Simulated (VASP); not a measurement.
# TmMnIn (P-6m2) in VASP: runs at scaled volumes

Single points of TmMnIn at other volumes, in PBE.

All numbers are computed with VASP 6.6.1; they aren't measurements. Logs are shortened: lines on timing, memory, paths and dates and some standing lists are left out, and cuts for length are marked.

## 1. The undisturbed crystal

It takes space group P-6m2 (No. 187, hexagonal). Conventional cell: a = 4.748 Å, b = 4.748 Å, c = 3.468 Å, α = 90.00°, β = 90.00°, γ = 120.00°. Tm (site symmetry -6m2) has 6 In at 3.24 Å and 6 Mn at 3.24 Å and 2 Tm at 3.47 Å as nearest neighbours. In (site symmetry -6m2) is surrounded by 3 Mn at 2.74 Å. Around Mn (site symmetry -6m2) lie 3 In at 2.74 Å.

The cell comes from a database or a generator and needn't be the stable form of this composition.

## 2. Equation of state, PBE, collinear spin, ferromagnetic start, 21.67 Å³/atom (volume scaled by 0.96)

INCAR reads:

```
  PREC = Accurate
  ENCUT = 520
  EDIFF = 1E-7
  ISMEAR = -1
  SIGMA = 0.05
  LREAL = F
  LASPH = T
  NELM = 100
  ALGO = Normal
  ISIF = 2
  LWAVE = F
  LCHARG = F
  ISPIN = 2
  MAGMOM = 2 0 4
  LORBIT = 11
  LMAXMIX = 6
  GGA = PE
  NBANDS = 36
```

KPOINTS reads:

```
regular mesh
0
Gamma
  7 7 8
```

POSCAR reads:

```
TmMnIn
1.0
    4.6840866424      0.0000000000      0.0000000000
   -2.3420433211      4.0565380258      0.0000000000
    0.0000000000      0.0000000000      3.4214411187
Tm In Mn
1 1 1
Direct
    0.6666666667      0.3333333333      0.0000000000
    0.3333333333      0.6666666667      0.5000000000
    0.0000000000      0.0000000000      0.5000000000
```

Potentials or basis: VASP PAW PBE potentials, release 64 (Tm, In_d, Mn_pv).

Launch:

```bash
$ cat potpaw_PBE.64/Tm/POTCAR potpaw_PBE.64/In_d/POTCAR potpaw_PBE.64/Mn_pv/POTCAR > POTCAR
$ mpirun -np 1 vasp_std > vasp.out
```

OUTCAR:

```text
PREC = Accurate
   ENCUT = 520
   EDIFF = 1E-7
   ISMEAR = -1
   LREAL = F
   LASPH = T
   NELM = 100
   ISIF = 2
   ISPIN = 2
   LORBIT = 11
   GGA = PE

 Found     40 irreducible k-points:

 Following reciprocal coordinates:
            Coordinates               Weight
  0.000000  0.000000  0.000000      1.000000
  0.142857  0.000000  0.000000      6.000000
  0.285714  0.000000  0.000000      6.000000
  0.428571  0.000000  0.000000      6.000000
  0.142857  0.142857  0.000000      6.000000
  0.285714  0.142857  0.000000     12.000000
   k-points           NKPTS =     40   k-points in BZ     NKDIM =     40   number of bands    NBANDS=     36
   number of dos      NEDOS =    301   number of ions     NIONS =      3
   total plane-waves  NPLWV =  36288
   dimension x,y,z NGX =    36 NGY =   36 NGZ =   28
   dimension x,y,z NGXF=    72 NGYF=   72 NGZF=   56
   ions per type =               1   1   1
   NGX,Y,Z   is equivalent  to a cutoff of  12.78, 12.78, 13.61 a.u.
   NGXF,Y,Z  is equivalent  to a cutoff of  25.55, 25.55, 27.21 a.u.
 SYSTEM =  unknown system
   PREC   = accura    normal or accurate (medium, high low for compatibility)
   ISTART =      0    job   : 0-new  1-cont  2-samecut
   ICHARG =      2    charge: 1-file 2-atom 10-const
   ISPIN  =      2    spin polarized calculation?
   LNONCOLLINEAR =      F non collinear calculations
   LSORBIT =      F    spin-orbit coupling
   LASPH  =      T    aspherical Exc in radial PAW
   ENCUT  =  520.0 eV  38.22 Ry    6.18 a.u.   8.71  8.71  6.36*2*pi/ulx,y,z
   NELM   =    100;   NELMIN=  2; NELMDL= -5     # of ELM steps
   EDIFF  = 0.1E-06   stopping-criterion for ELM
   LREAL  =      F    real-space projection
   EDIFFG = 0.1E-05   stopping-criterion for IOM
   NSW    =      0    number of steps for IOM
   IBRION =     -1    ionic relax: 0-MD 1-quasi-New 2-CG
   NFREE  =      0    steps in history (QN), initial steepest desc. (CG)
   ISIF   =      2    stress and relaxation
   ISYM   =      2    0-nonsym 1-usesym 2-fastsym
   POTIM  = 0.5000    time-step for ionic-motion
   TEBEG  =    0.0;   TEEND  =   0.0 temperature during run
   PSTRESS=    0.0 pullay stress
   NELECT =      49.0000    total number of electrons
   NUPDOWN=      -1.0000    fix difference up-down
   EMIN   =  10.00;   EMAX   =-10.00  energy-range for DOS
   EFERMI =   0.00;   METHOD = LEGACY
   ISMEAR =    -1;   SIGMA  =   0.05  broadening in eV -4-tet -1-fermi 0-gaus
   EFERMI_NEDOS =   21; number of points for ismear=-14 and -15
   IALGO  =     38    algorithm
   IMIX   =      4    mixing-type and parameters
     AMIX     =   0.40;   BMIX     =  1.00
     AMIX_MAG =   1.60;   BMIX_MAG =  1.00
  volume/ion in A,a.u.               =      21.67       146.24
  Fermi-wavevector in a.u.,A,eV,Ry     =   1.489854  2.815416 30.200370  2.219665
  Thomas-Fermi vector in A             =   2.602710
   LORBIT       =     11    0 simple, 1 ext, 2 COOP (PROOUT), +10 PAW based schemes
   GGA     = PE    functional components
   LHFCALC =     F    Hartree Fock is set to
   AEXX    =    0.0000 exact exchange contribution
   IVDW    =     0    specifies the selected vdW correction
   LEPSILON=     F    determine dielectric tensor
   LRPA    =     F    only Hartree local field effects (RPA)
 spin polarized calculation
  energy-cutoff  :      520.00
  volume of cell :       65.01
 maximum number of plane-waves:      1766
 NGX is ok and might be reduce to    36
   NGX = 17   NGY = 17   NGZ = 13

 number of electron      49.0000008 magnetization       5.1454508

 Free energy of the ion-electron system (eV)
  ---------------------------------------------------
  ext. energy  EPLUGINS =         0.00000000
  ---------------------------------------------------
  free energy    TOTEN  =       -15.71461478 eV

  energy without entropy =      -15.64118929  energy(sigma->0) =      -15.67790203

 E-fermi :   5.7300     XC(G=0): -11.0998

 val. band max:        5.7294925870   @ k =   0.1429   0.0000   0.3750
 cond. band min:       5.7325450383   @ k =   0.0000   0.0000   0.5000
 fundamental gap:      0.0030524513
 Fermi energy:         5.7300294516

 spin component 1

 k-point     1 :       0.0000    0.0000    0.0000
  band No.  band energies     occupation
      1     -44.5927      1.00000
      2     -44.1001      1.00000
      3     -44.0897      1.00000
      4     -44.0897      1.00000
      5     -17.8058      1.00000
      6     -17.8058      1.00000
[... 28 lines left out ...]
     35      14.0803      0.00000
     36      14.4408      0.00000

 k-point     2 :       0.1429    0.0000    0.0000
  band No.  band energies     occupation
      1     -44.5929      1.00000
      2     -44.1001      1.00000
      3     -44.0897      1.00000
      4     -44.0895      1.00000
      5     -17.8119      1.00000
      6     -17.8067      1.00000
[... 28 lines left out ...]
     35      14.2994      0.00000
     36      14.9352      0.00000

 k-point     3 :       0.2857    0.0000    0.0000
  band No.  band energies     occupation
      1     -44.5933      1.00000
      2     -44.1001      1.00000
      3     -44.0897      1.00000
      4     -44.0889      1.00000
      5     -17.8254      1.00000
      6     -17.8089      1.00000
[... 28 lines left out ...]
     35      14.4710      0.00000
     36      15.9170      0.00000

 k-point     4 :       0.4286    0.0000    0.0000
  band No.  band energies     occupation
      1     -44.5936      1.00000
      2     -44.1001      1.00000
      3     -44.0897      1.00000
      4     -44.0885      1.00000
      5     -17.8362      1.00000
      6     -17.8107      1.00000
[... 28 lines left out ...]
     35      14.8319      0.00000
     36      15.7237      0.00000

 k-point     5 :       0.1429    0.1429    0.0000
  band No.  band energies     occupation
      1     -44.5932      1.00000
      2     -44.1001      1.00000
      3     -44.0898      1.00000
      4     -44.0891      1.00000
      5     -17.8207      1.00000
      6     -17.8092      1.00000
[... 28 lines left out ...]
     35      14.3060      0.00000
     36      15.7660      0.00000

 k-point     6 :       0.2857    0.1429    0.0000
  band No.  band energies     occupation
      1     -44.5936      1.00000
      2     -44.1001      1.00000
      3     -44.0898      1.00000
      4     -44.0885      1.00000
      5     -17.8309      1.00000
      6     -17.8131      1.00000
[... 28 lines left out ...]
     35      14.4616      0.00000
     36      15.4957      0.00000

 [... further k-points ...]

 spin component 2

 k-point     1 :       0.0000    0.0000    0.0000
  band No.  band energies     occupation
      1     -44.0019      1.00000
      2     -40.3181      1.00000
      3     -40.3181      1.00000
      4     -40.2369      1.00000
      5     -17.4092      1.00000
      6     -17.4092      1.00000
[... 28 lines left out ...]
     35      14.4781      0.00000
     36      14.8517      0.00000

 k-point     2 :       0.1429    0.0000    0.0000
  band No.  band energies     occupation
      1     -44.0018      1.00000
      2     -40.3181      1.00000
      3     -40.3181      1.00000
      4     -40.2368      1.00000
      5     -17.4157      1.00000
      6     -17.4102      1.00000
[... 28 lines left out ...]
     35      14.7088      0.00000
     36      15.3952      0.00000

 k-point     3 :       0.2857    0.0000    0.0000
  band No.  band energies     occupation
      1     -44.0017      1.00000
      2     -40.3181      1.00000
      3     -40.3181      1.00000
      4     -40.2369      1.00000
      5     -17.4303      1.00000
      6     -17.4125      1.00000
[... 28 lines left out ...]
     35      14.9078      0.00000
     36      16.2797      0.00000

 k-point     4 :       0.4286    0.0000    0.0000
  band No.  band energies     occupation
      1     -44.0016      1.00000
      2     -40.3181      1.00000
      3     -40.3181      1.00000
      4     -40.2368      1.00000
      5     -17.4418      1.00000
      6     -17.4144      1.00000
[... 28 lines left out ...]
     35      15.1875      0.00000
     36      16.1775      0.00000

 k-point     5 :       0.1429    0.1429    0.0000
  band No.  band energies     occupation
      1     -44.0018      1.00000
      2     -40.3182      1.00000
      3     -40.3180      1.00000
      4     -40.2369      1.00000
      5     -17.4253      1.00000
      6     -17.4129      1.00000
[... 28 lines left out ...]
     35      14.7663      0.00000
     36      16.1340      0.00000

 k-point     6 :       0.2857    0.1429    0.0000
  band No.  band energies     occupation
      1     -44.0017      1.00000
      2     -40.3182      1.00000
      3     -40.3179      1.00000
      4     -40.2368      1.00000
      5     -17.4362      1.00000
      6     -17.4170      1.00000
[... 28 lines left out ...]
     35      14.9424      0.00000
     36      15.7160      0.00000

 [... further k-points ...]

------------------------ aborting loop because EDIFF is reached ----------------------------------------

  FORCE on cell =-STRESS in cart. coord.  units (eV):
  Direction    XX          YY          ZZ          XY          YZ          ZX
  --------------------------------------------------------------------------------------
  -------------------------------------------------------------------------------------
  Total        2.3884885      2.3884885      1.1802604      0.0000000     -0.0000000      0.0000000
  in kB       58.8632456     58.8632456     29.0869962      0.0000000     -0.0000000      0.0000000
  external PRESSURE =      48.9378291 kB  Pullay stress =       0.0000000 kB

 VOLUME and BASIS-vectors are now :
 -----------------------------------------------------------------------------
  energy-cutoff  :      520.00
  volume of cell :       65.01
      direct lattice vectors                 reciprocal lattice vectors
     4.684086642  0.000000000  0.000000000     0.213488792  0.123257812  0.000000000
    -2.342043321  4.056538026  0.000000000     0.000000000  0.246515623  0.000000000
     0.000000000  0.000000000  3.421441119     0.000000000  0.000000000  0.292274502

 POSITION                                       TOTAL-FORCE (eV/Angst)
 -----------------------------------------------------------------------------------
      2.34204      1.35218      0.00000        -0.000000     -0.000000      0.000000
     -0.00000      2.70436      1.71072         0.000000     -0.000000      0.000000
      0.00000      0.00000      1.71072         0.000000      0.000000      0.000000
 -----------------------------------------------------------------------------------
    total drift:                               -0.000001      0.000001      0.000000

  FREE ENERGIE OF THE ION-ELECTRON SYSTEM (eV)
  ---------------------------------------------------
  free  energy   TOTEN  =       -15.7146147757 eV

  energy  without entropy=      -15.6411892938  energy(sigma->0) =      -15.67790203

 total charge

# of ion       s       p       d       f       tot
--------------------------------------------------
    1        2.149   5.999   0.461  12.436  21.044
    2        0.923   0.877   9.831   0.000  11.631
    3        0.337   6.205   4.950   0.000  11.492
--------------------------------------------------
tot          3.410  13.081  15.241  12.436  44.167

 magnetization (x)

# of ion       s       p       d       f       tot
--------------------------------------------------
    1       -0.009  -0.018  -0.035   1.402   1.340
    2       -0.010  -0.033   0.009   0.000  -0.035
    3        0.042   0.042   3.563   0.000   3.648
--------------------------------------------------
tot          0.022  -0.009   3.537   1.402   4.953
```

Run time: 13 min. Hardware: 1 thread of AMD EPYC 7R43 (Zen 3), shared host; peak memory 0.32 GiB.

Results:

```yaml
Free_energy: -15.7146 eV
Pressure: 4.9 GPa
Band_gap_on_the_k_mesh: none (metal or under the smearing width)
Net_moment: 5.15 μB per cell
Site_moments: Tm +1.34; In -0.04; Mn +3.65 μB
Valence_electrons_inside_the_program's_atomic_spheres: Tm 21.04; In 11.63; Mn 11.49
```

Caveat: the magnetic or orbital state may not be the lowest; spin-orbit coupling is left out, which moves the levels of the heavy elements; without U or exact exchange the f levels are misplaced, which can close gaps and shift moments and volumes.
